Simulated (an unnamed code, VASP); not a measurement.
# SnPHO3 in two plane-wave programs, part 2 of 2

One calculation is typed for both programs; each brings its own data sets. How far apart do they land? The cell is taken from a series of runs on this material, whose earlier steps may have relaxed, scaled, displaced or heated it; both programs get it as it stands.

VASP 6.6.1 and the unnamed code.

So far. Step 3 (VASP: single point, PBE, pair 1): The run ends at a pressure of 2.66 GPa, with forces up to 0.080 eV/Å.

### Step 5. The unnamed code: single point, PBE, pair 2

Level of this step: the unnamed code beside VASP: Kohn-Sham DFT, plane waves, PBE (unnamed code).

A single point takes one fixed geometry, so differences don't come from the geometry; what else differs is listed under the comparison. The cell compared in this pair holds 168.41 Å³, against 167.65 Å³ for the pair before.

The cell is taken from a series of runs on this material, whose earlier steps may have relaxed, scaled, displaced or heated it; both programs get it as it stands.

File input.yaml:

```yaml
crystal:
  lattice:
    - [3.396336, -6.1734, 0.0]
    - [3.396336, 6.1734, 0.0]
    - [-2.3101938725, 0.0, 4.0161146174]
  atoms:
    - { symbol: Sn, position: [0.0409366596, 0.7706462133, 0.9419380657] }
    - { symbol: Sn, position: [0.7706462133, 0.0409366596, 0.4419380657] }
    - { symbol: H, position: [0.4024485663, 0.2940348643, 0.9029233017] }
    - { symbol: H, position: [0.2940348643, 0.4024485663, 0.4029233017] }
    - { symbol: P, position: [0.6357651734, 0.3652921115, 0.1089921134] }
    - { symbol: P, position: [0.3652921115, 0.6357651734, 0.6089921134] }
    - { symbol: O, position: [0.7661188304, 0.6129676473, 0.4152551996] }
    - { symbol: O, position: [0.6129676473, 0.7661188304, 0.9152551996] }
    - { symbol: O, position: [0.564201186, 0.1396317918, 0.1791805295] }
    - { symbol: O, position: [0.1396317918, 0.564201186, 0.6791805295] }
    - { symbol: O, position: [0.7888262016, 0.3998507544, 0.9085807901] }
    - { symbol: O, position: [0.3998507544, 0.7888262016, 0.4085807901] }
kpoints:
  mp_grid: { grid: [4, 4, 6] }
  band_path:
    path:
      - [0.0, 0.0, 0.0]
      - [0.0, 0.0, -0.5]
      - [-0.48091929, 0.48091929, -0.5]
      - [0.48091929, 0.51908071, -0.5]
      - [0.5, 0.5, -0.5]
      - [-0.5, 0.5, 0.0]
      - [0.0, 0.5, -0.5]
      - [0.0, 0.5, 0.0]
      - [0.1, 0.1, -0.1]
      - [0.0, 0.0, -0.45]
    npoints: 1
hamiltonian:
  xc: pbe
  pseudopotentials: { kind: paw, paw: { folder: soft_1 } }
scf:
  occupations: { method: fermi_dirac, width: 0.02 }
  n_extra_bands: 8
output:
  eigenvalues: true
  forces: true
  stress: true
```

Launch:

```sh
$ dft run input.yaml --threads 2 --pin off --max-ram 92160MiB --backend cuda --events-out ev --progress --plain --runs-dir out --devices 1 --max-vram 13GiB
```

Numbers of over 12 decimals in the logs are rounded to 6 here.

What it wrote:

```text
[...]
GPUs: using 1 of 1 available (devices: 1).
[...]
GPU FFT provider: cuFFT
GPU libraries: cuBLAS 13.8.2, cuFFT 12.4.0, cuSOLVER 12.3.4
Crystal: 12 atoms, lattice volume = 168.411 Å³
Basis set: ecut = 420 eV, 3293 PW (Γ), exchange–correlation on 96×96×64 points (8 copies of the dense FFT grid, shifted against one another)
[...]
k-point 0: bands = [... 34 lower, 3.1931, 3.3443, 4.1673, 5.0779, 8.8319, 10.0110, 10.0337, 10.3435, ... 4 higher]
  k-point 1: bands = [... 34 lower, 3.1479, 3.4433, 4.0738, 4.9153, 8.8640, 9.6713, 10.0106, 10.6335, ... 4 higher]
  k-point 2: bands = [... 34 lower, 3.2902, 3.6796, 3.9302, 4.5826, 8.6537, 8.8959, 10.3125, 10.6575, ... 4 higher]
  k-point 33: bands = [... 34 lower, 3.5942, 3.5942, 4.2343, 4.2343, 8.5053, 8.5053, 10.0159, 10.0159, ... 4 higher]
[key lines of the parts left out:]
SCF converged after 11 iterations
Free energy (F): -16999.407008 eV
Fermi energy:    6.766820 eV
P = ⅓ Tr σ = 3.4278 GPa (34.278 kbar)
```

Elapsed: 7.5 s, on 1 × NVIDIA H100 80GB HBM3 (shared by up to 6 runs) with 2 threads of AMD EPYC 7R13 (Zen 3), shared host; peak memory 0.96 GiB.

### Step 6. VASP: single point, PBE, pair 2

The same cell, functional, mesh and smearing now go to VASP, with its own data sets.

File INCAR:

```
SYSTEM = SnPHO3
PREC = Accurate
ENCUT = 600
EDIFF = 1E-06
NELM = 120
ISMEAR = -1
SIGMA = 0.02
LREAL = .FALSE.
ALGO = Normal
GGA = PE
NBANDS = 50
LORBIT = 11
LWAVE = .FALSE.
LCHARG = .FALSE.
ISIF = 2
LASPH = .TRUE.
GGA_COMPAT = .FALSE.
EFERMI = MIDGAP
KPAR = 2
```

File POSCAR:

```
SnPHO3
1.0
    3.3963360000     -6.1734000000      0.0000000000
    3.3963360000      6.1734000000      0.0000000000
   -2.3101938725      0.0000000000      4.0161146174
Sn H P O
2 2 2 6
Direct
    0.0409366596      0.7706462133      0.9419380657
    0.7706462133      0.0409366596      0.4419380657
    0.4024485663      0.2940348643      0.9029233017
    0.2940348643      0.4024485663      0.4029233017
    0.6357651734      0.3652921115      0.1089921134
    0.3652921115      0.6357651734      0.6089921134
    0.7661188304      0.6129676473      0.4152551996
    0.6129676473      0.7661188304      0.9152551996
    0.5642011860      0.1396317918      0.1791805295
    0.1396317918      0.5642011860      0.6791805295
    0.7888262016      0.3998507544      0.9085807901
    0.3998507544      0.7888262016      0.4085807901
```

File KPOINTS:

```
Automatic mesh
0
Gamma
4 4 6
0 0 0
```

PAW data sets: Sn_d, H, P and O (PBE family, release 64).

Launch:

```sh
$ mpirun -np 2 vasp_std
```

What it wrote:

```text
[... set-up lines as in an earlier step ...]
 entering main loop
       N       E                     dE             d eps       ncg     rms          rms(c)
DAV:   1     0.995562565951E+03    0.99556E+03   -0.38566E+04  3866   0.206E+03
DAV:   2     0.104678984871E+03   -0.89088E+03   -0.83834E+03  3736   0.618E+02
DAV:   3    -0.704355167064E+02   -0.17511E+03   -0.17059E+03  3866   0.218E+02
DAV:   4    -0.822759231744E+02   -0.11840E+02   -0.11718E+02  4104   0.628E+01
[...]
DAV:  14    -0.730856119765E+02   -0.67958E-05   -0.30440E-05  4584   0.347E-02    0.866E-03
DAV:  15    -0.730856133213E+02   -0.13448E-05   -0.49159E-06  4118   0.149E-02    0.436E-03
DAV:  16    -0.730856138815E+02   -0.56027E-06   -0.11882E-06  2896   0.625E-03
   1 F= -.73085614E+02 E0= -.73085614E+02  d E =0.000000E+00
```

Hardware: 2 MPI ranks of Intel Xeon Platinum 8259CL at 2.50GHz (Skylake/Cascade Lake), shared host.

OUTCAR, selected parts (step 6):

```text
  Total        5.2988703      1.5886977      2.6975420      0.0000000      0.0000000     -1.2959367
  in kB       50.4106977     15.1140438     25.6630125      0.0000000      0.0000000    -12.3288682
  external PRESSURE =      30.3959180 kB  Pullay stress =       0.0000000 kB

 POSITION                                       TOTAL-FORCE (eV/Angst)
 -----------------------------------------------------------------------------------
      0.58035      4.50479      3.78293         0.036689      0.031945      0.032880
      1.73545     -4.50479      1.77487         0.036689     -0.031945      0.032880
      0.27956     -0.66928      3.62624         0.014298     -0.024106      0.019643
      1.43466      0.66928      1.61819         0.014298      0.024106      0.019643
      3.14813     -1.66974      0.43772        -0.024165     -0.013181     -0.003413
      1.99304      1.66974      2.44578        -0.024165      0.013181     -0.003413
      3.72452     -0.94546      1.66771        -0.027571     -0.031709     -0.052961
      2.56942      0.94546      3.67577        -0.027571      0.031709     -0.052961
      1.97651     -2.62104      0.71961         0.068215      0.066283     -0.029599
      0.82141      2.62104      2.72767         0.068215     -0.066283     -0.029599
      1.93815     -2.40130      3.64896        -0.067466      0.025156      0.033449
      3.09325      2.40130      1.64091        -0.067466     -0.025156      0.033449
 -----------------------------------------------------------------------------------
    total drift:                                0.000510     -0.000000      0.000358

  FREE ENERGIE OF THE ION-ELECTRON SYSTEM (eV)
  ---------------------------------------------------
  free  energy   TOTEN  =       -73.0856138815 eV

  energy  without entropy=      -73.0856138815  energy(sigma->0) =      -73.08561388

[... 1 part as in an earlier step ...]

[... 2 further parts left out ...]
[key lines of the parts left out:]
E-fermi :   4.7988
```

The run ends at a pressure of 3.04 GPa, with forces up to 0.100 eV/Å.

### Step 7. Differences

The two programs side by side:

| quantity | unnamed code | VASP | difference |
| --- | --- | --- | --- |
| pressure (GPa) | 3.43 | 3.04 | +0.39 |
| gap on the k mesh (eV) | 3.410 | 3.392 | +0.019 |

Forces on 7 of the 12 atoms, those with the largest forces and the largest differences (eV/Å; atoms numbered as in POSCAR):

| atom | unnamed code x, y, z | VASP x, y, z |
| --- | --- | --- |
| Sn1 | 0.001, 0.001, -0.004 | 0.037, 0.032, 0.033 |
| O7 | 0.002, 0.001, 0.006 | -0.028, -0.032, -0.053 |
| O8 | 0.002, -0.001, 0.006 | -0.028, 0.032, -0.053 |
| O9 | 0.002, 0.007, -0.008 | 0.068, 0.066, -0.030 |
| O10 | 0.002, -0.007, -0.008 | 0.068, -0.066, -0.030 |
| O11 | 0.001, 0.003, 0.003 | -0.067, 0.025, 0.033 |
| O12 | 0.001, -0.003, 0.003 | -0.067, -0.025, 0.033 |

The forces differ by 38 meV/Å r.m.s., where the r.m.s. force is 0.005 eV/Å in the unnamed code and 0.038 eV/Å in VASP: the atoms lie near their places of rest in the unnamed code, so a percentage would say little (all taken over all components). A gap on the mesh is an upper bound, since the band edges may lie between its points.

### Step 8. VASP: single point, PBE, pair 3

With cell and atoms fixed, the geometry can't cause a difference; cores, projectors, grids and the points listed under the comparison can. The cell compared in this pair holds 175.43 Å³, against 168.41 Å³ for the pair before.

INCAR is that of step 6.

File POSCAR:

```
SnPHO3
1.0
    3.5378500000     -6.1734000000      0.0000000000
    3.5378500000      6.1734000000      0.0000000000
   -2.4064519505      0.0000000000      4.0161146174
Sn H P O
2 2 2 6
Direct
    0.0344577870      0.7578180679      0.9413356354
    0.7578180679      0.0344577870      0.4413356354
    0.4126314221      0.3019055754      0.8971543145
    0.3019055754      0.4126314221      0.3971543145
    0.6387356942      0.3655891476      0.1089279318
    0.3655891476      0.6387356942      0.6089279318
    0.7627878949      0.6068206871      0.4193320983
    0.6068206871      0.7627878949      0.9193320983
    0.5657416760      0.1428969581      0.1735653793
    0.1428969581      0.5657416760      0.6735653793
    0.7922946565      0.3990404331      0.9165546407
    0.3990404331      0.7922946565      0.4165546407
```

KPOINTS is that of step 6.

Launch:

```sh
$ mpirun -np 2 vasp_std
```

What it wrote:

```text
[... set-up lines as in an earlier step ...]
 entering main loop
       N       E                     dE             d eps       ncg     rms          rms(c)
DAV:   1     0.101215900914E+04    0.10122E+04   -0.38132E+04  3742   0.203E+03
DAV:   2     0.106488406786E+03   -0.90567E+03   -0.85674E+03  3736   0.605E+02
DAV:   3    -0.704146769398E+02   -0.17690E+03   -0.17215E+03  3882   0.218E+02
DAV:   4    -0.824939317733E+02   -0.12079E+02   -0.11951E+02  4104   0.625E+01
[...]
DAV:  14    -0.732488938087E+02   -0.86729E-05   -0.39368E-05  4512   0.388E-02    0.107E-02
DAV:  15    -0.732488956481E+02   -0.18394E-05   -0.63671E-06  4608   0.171E-02    0.486E-03
DAV:  16    -0.732488963617E+02   -0.71362E-06   -0.13818E-06  2880   0.653E-03
   1 F= -.73248896E+02 E0= -.73248896E+02  d E =0.000000E+00
```

Parts of OUTCAR (step 8):

```text
  Total        1.9332892      1.0542313      1.8208877      0.0000000      0.0000000     -0.5532668
  in kB       17.6566165      9.6282324     16.6300596      0.0000000      0.0000000     -5.0529529
  external PRESSURE =      14.6383028 kB  Pullay stress =       0.0000000 kB

 POSITION                                       TOTAL-FORCE (eV/Angst)
 -----------------------------------------------------------------------------------
      0.53767      4.46559      3.78051         0.033672      0.031401      0.038353
      1.74090     -4.46559      1.77245         0.033672     -0.031401      0.038353
      0.36897     -0.68355      3.60307         0.015886     -0.028699      0.025122
      1.57219      0.68355      1.59502         0.015886      0.028699      0.025122
      3.29102     -1.68624      0.43747        -0.021560     -0.007020     -0.017789
      2.08779      1.68624      2.44552        -0.021560      0.007020     -0.017789
      3.83637     -0.96285      1.68409        -0.027213     -0.030654     -0.057195
      2.63314      0.96285      3.69214        -0.027213      0.030654     -0.057195
      2.08938     -2.61039      0.69706         0.066471      0.057644     -0.019561
      0.88615      2.61039      2.70512         0.066471     -0.057644     -0.019561
      2.00912     -2.42772      3.68099        -0.067257      0.025388      0.031070
      3.21235      2.42772      1.67293        -0.067257     -0.025388      0.031070
 -----------------------------------------------------------------------------------
    total drift:                               -0.000583      0.000000      0.000487

  FREE ENERGIE OF THE ION-ELECTRON SYSTEM (eV)
  ---------------------------------------------------
  free  energy   TOTEN  =       -73.2488963617 eV

  energy  without entropy=      -73.2488963617  energy(sigma->0) =      -73.24889636

[... 1 part as in an earlier step ...]

[... 2 further parts left out ...]
[key lines of the parts left out:]
E-fermi :   4.4424
```

The run ends at a pressure of 1.46 GPa, with forces up to 0.090 eV/Å.

### Step 9. The unnamed code: single point, PBE, pair 3

The same cell, functional, mesh and smearing now go to the unnamed code, which takes its cutoff from its data sets.

The cell is taken from a series of runs on this material, whose earlier steps may have relaxed, scaled, displaced or heated it; both programs get it as it stands.

input.yaml, the sections that differ from step 5:

```yaml
crystal:
  lattice:
    - [3.53785, -6.1734, 0.0]
    - [3.53785, 6.1734, 0.0]
    - [-2.4064519505, 0.0, 4.0161146174]
  atoms:
    - { symbol: Sn, position: [0.034457787, 0.7578180679, 0.9413356354] }
    - { symbol: Sn, position: [0.7578180679, 0.034457787, 0.4413356354] }
    - { symbol: H, position: [0.4126314221, 0.3019055754, 0.8971543145] }
    - { symbol: H, position: [0.3019055754, 0.4126314221, 0.3971543145] }
    - { symbol: P, position: [0.6387356942, 0.3655891476, 0.1089279318] }
    - { symbol: P, position: [0.3655891476, 0.6387356942, 0.6089279318] }
    - { symbol: O, position: [0.7627878949, 0.6068206871, 0.4193320983] }
    - { symbol: O, position: [0.6068206871, 0.7627878949, 0.9193320983] }
    - { symbol: O, position: [0.565741676, 0.1428969581, 0.1735653793] }
    - { symbol: O, position: [0.1428969581, 0.565741676, 0.6735653793] }
    - { symbol: O, position: [0.7922946565, 0.3990404331, 0.9165546407] }
    - { symbol: O, position: [0.3990404331, 0.7922946565, 0.4165546407] }
# kpoints, hamiltonian, scf, output: as in step 5
```

Launch:

```sh
$ dft run input.yaml --threads 2 --pin off --max-ram 92160MiB --backend cuda --events-out ev --progress --plain --runs-dir out --devices 1 --max-vram 13GiB
```

What it wrote:

```text
[...]
GPUs: using 1 of 1 available (devices: 1).
[...]
GPU FFT provider: cuFFT
GPU libraries: cuBLAS 13.8.2, cuFFT 12.4.0, cuSOLVER 12.3.4
Crystal: 12 atoms, lattice volume = 175.428 Å³
Basis set: ecut = 420 eV, 3423 PW (Γ), exchange–correlation on 96×96×64 points (8 copies of the dense FFT grid, shifted against one another)
[...]
k-point 0: bands = [... 34 lower, 2.8015, 2.8923, 3.7131, 4.5488, 8.3215, 9.5594, 9.6343, 9.8419, ... 4 higher]
  k-point 1: bands = [... 34 lower, 2.7567, 3.0086, 3.6232, 4.3995, 8.3601, 9.3113, 9.5336, 10.1745, ... 4 higher]
  k-point 2: bands = [... 34 lower, 2.8672, 3.2660, 3.4785, 4.1075, 8.2182, 8.5972, 9.7619, 10.1529, ... 4 higher]
  k-point 33: bands = [... 34 lower, 3.1701, 3.1701, 3.7674, 3.7674, 8.1997, 8.1997, 9.5558, 9.5558, ... 4 higher]
[key lines of the parts left out:]
SCF converged after 11 iterations
Free energy (F): -16999.569164 eV
Fermi energy:    6.333472 eV
P = ⅓ Tr σ = 1.8299 GPa (18.299 kbar)
```

The job ended after 8.8 s (1 × NVIDIA H100 80GB HBM3 (shared by up to 6 runs) with 2 threads of AMD EPYC 7R13 (Zen 3), shared host; peak memory 0.97 GiB).

### Step 10. Side by side

The two programs side by side:

| quantity | unnamed code | VASP | difference |
| --- | --- | --- | --- |
| pressure (GPa) | 1.83 | 1.46 | +0.37 |
| gap on the k mesh (eV) | 3.595 | 3.577 | +0.017 |

Forces on 7 of the 12 atoms, those with the largest forces and the largest differences (eV/Å; atoms numbered as in POSCAR):

| atom | unnamed code x, y, z | VASP x, y, z |
| --- | --- | --- |
| Sn1 | 0.000, 0.000, -0.001 | 0.034, 0.031, 0.038 |
| O7 | 0.001, 0.001, 0.003 | -0.027, -0.031, -0.057 |
| O8 | 0.001, -0.001, 0.003 | -0.027, 0.031, -0.057 |
| O9 | 0.000, 0.001, 0.001 | 0.066, 0.058, -0.020 |
| O10 | 0.000, -0.001, 0.001 | 0.066, -0.058, -0.020 |
| O11 | -0.001, 0.003, 0.003 | -0.067, 0.025, 0.031 |
| O12 | -0.001, -0.003, 0.003 | -0.067, -0.025, 0.031 |

The forces differ by 37 meV/Å r.m.s., where the r.m.s. force is 0.003 eV/Å in the unnamed code and 0.038 eV/Å in VASP: the atoms lie near their places of rest in the unnamed code, so a percentage would say little (all taken over all components). A gap on the mesh is an upper bound, since the band edges may lie between its points.

### Step 11. Outcome

| Item | Value |
| --- | --- |
| r.m.s. force difference (single point, PBE, pair 1) | 37 meV/Å |
| r.m.s. force difference (single point, PBE, pair 2) | 38 meV/Å |
| r.m.s. force difference (single point, PBE, pair 3) | 37 meV/Å |

What this shows: The r.m.s. force difference is 38 meV/Å (single point, PBE, pair 2), beyond the 12 meV/Å picked in this series as the mark of a large difference. What causes the difference of the single point, PBE, pair 1 pair stays open here. What causes the difference of the single point, PBE, pair 2 pair stays open here. What causes the difference of the single point, PBE, pair 3 pair stays open here. 5 further pairs of this series are not shown here. Such differences can come from data sets, numerical settings and the points named under the comparisons, not from the functional's error against experiment.

[Lines on the potential files, build, host, timing and source positions are cut from VASP's logs without a mark.]

[Logs are printed without paths, hosts, clocks, repeated set-up lines and the standing remarks that a program may print on its own settings, such as how far it seeks lower states.]

[Hosts, paths, dates, database ids (printed as entryN), source tags and the programs' standing remarks are cut or masked in the printed files.]

[VASP runs that did not converge can be left out without a line of their own.]
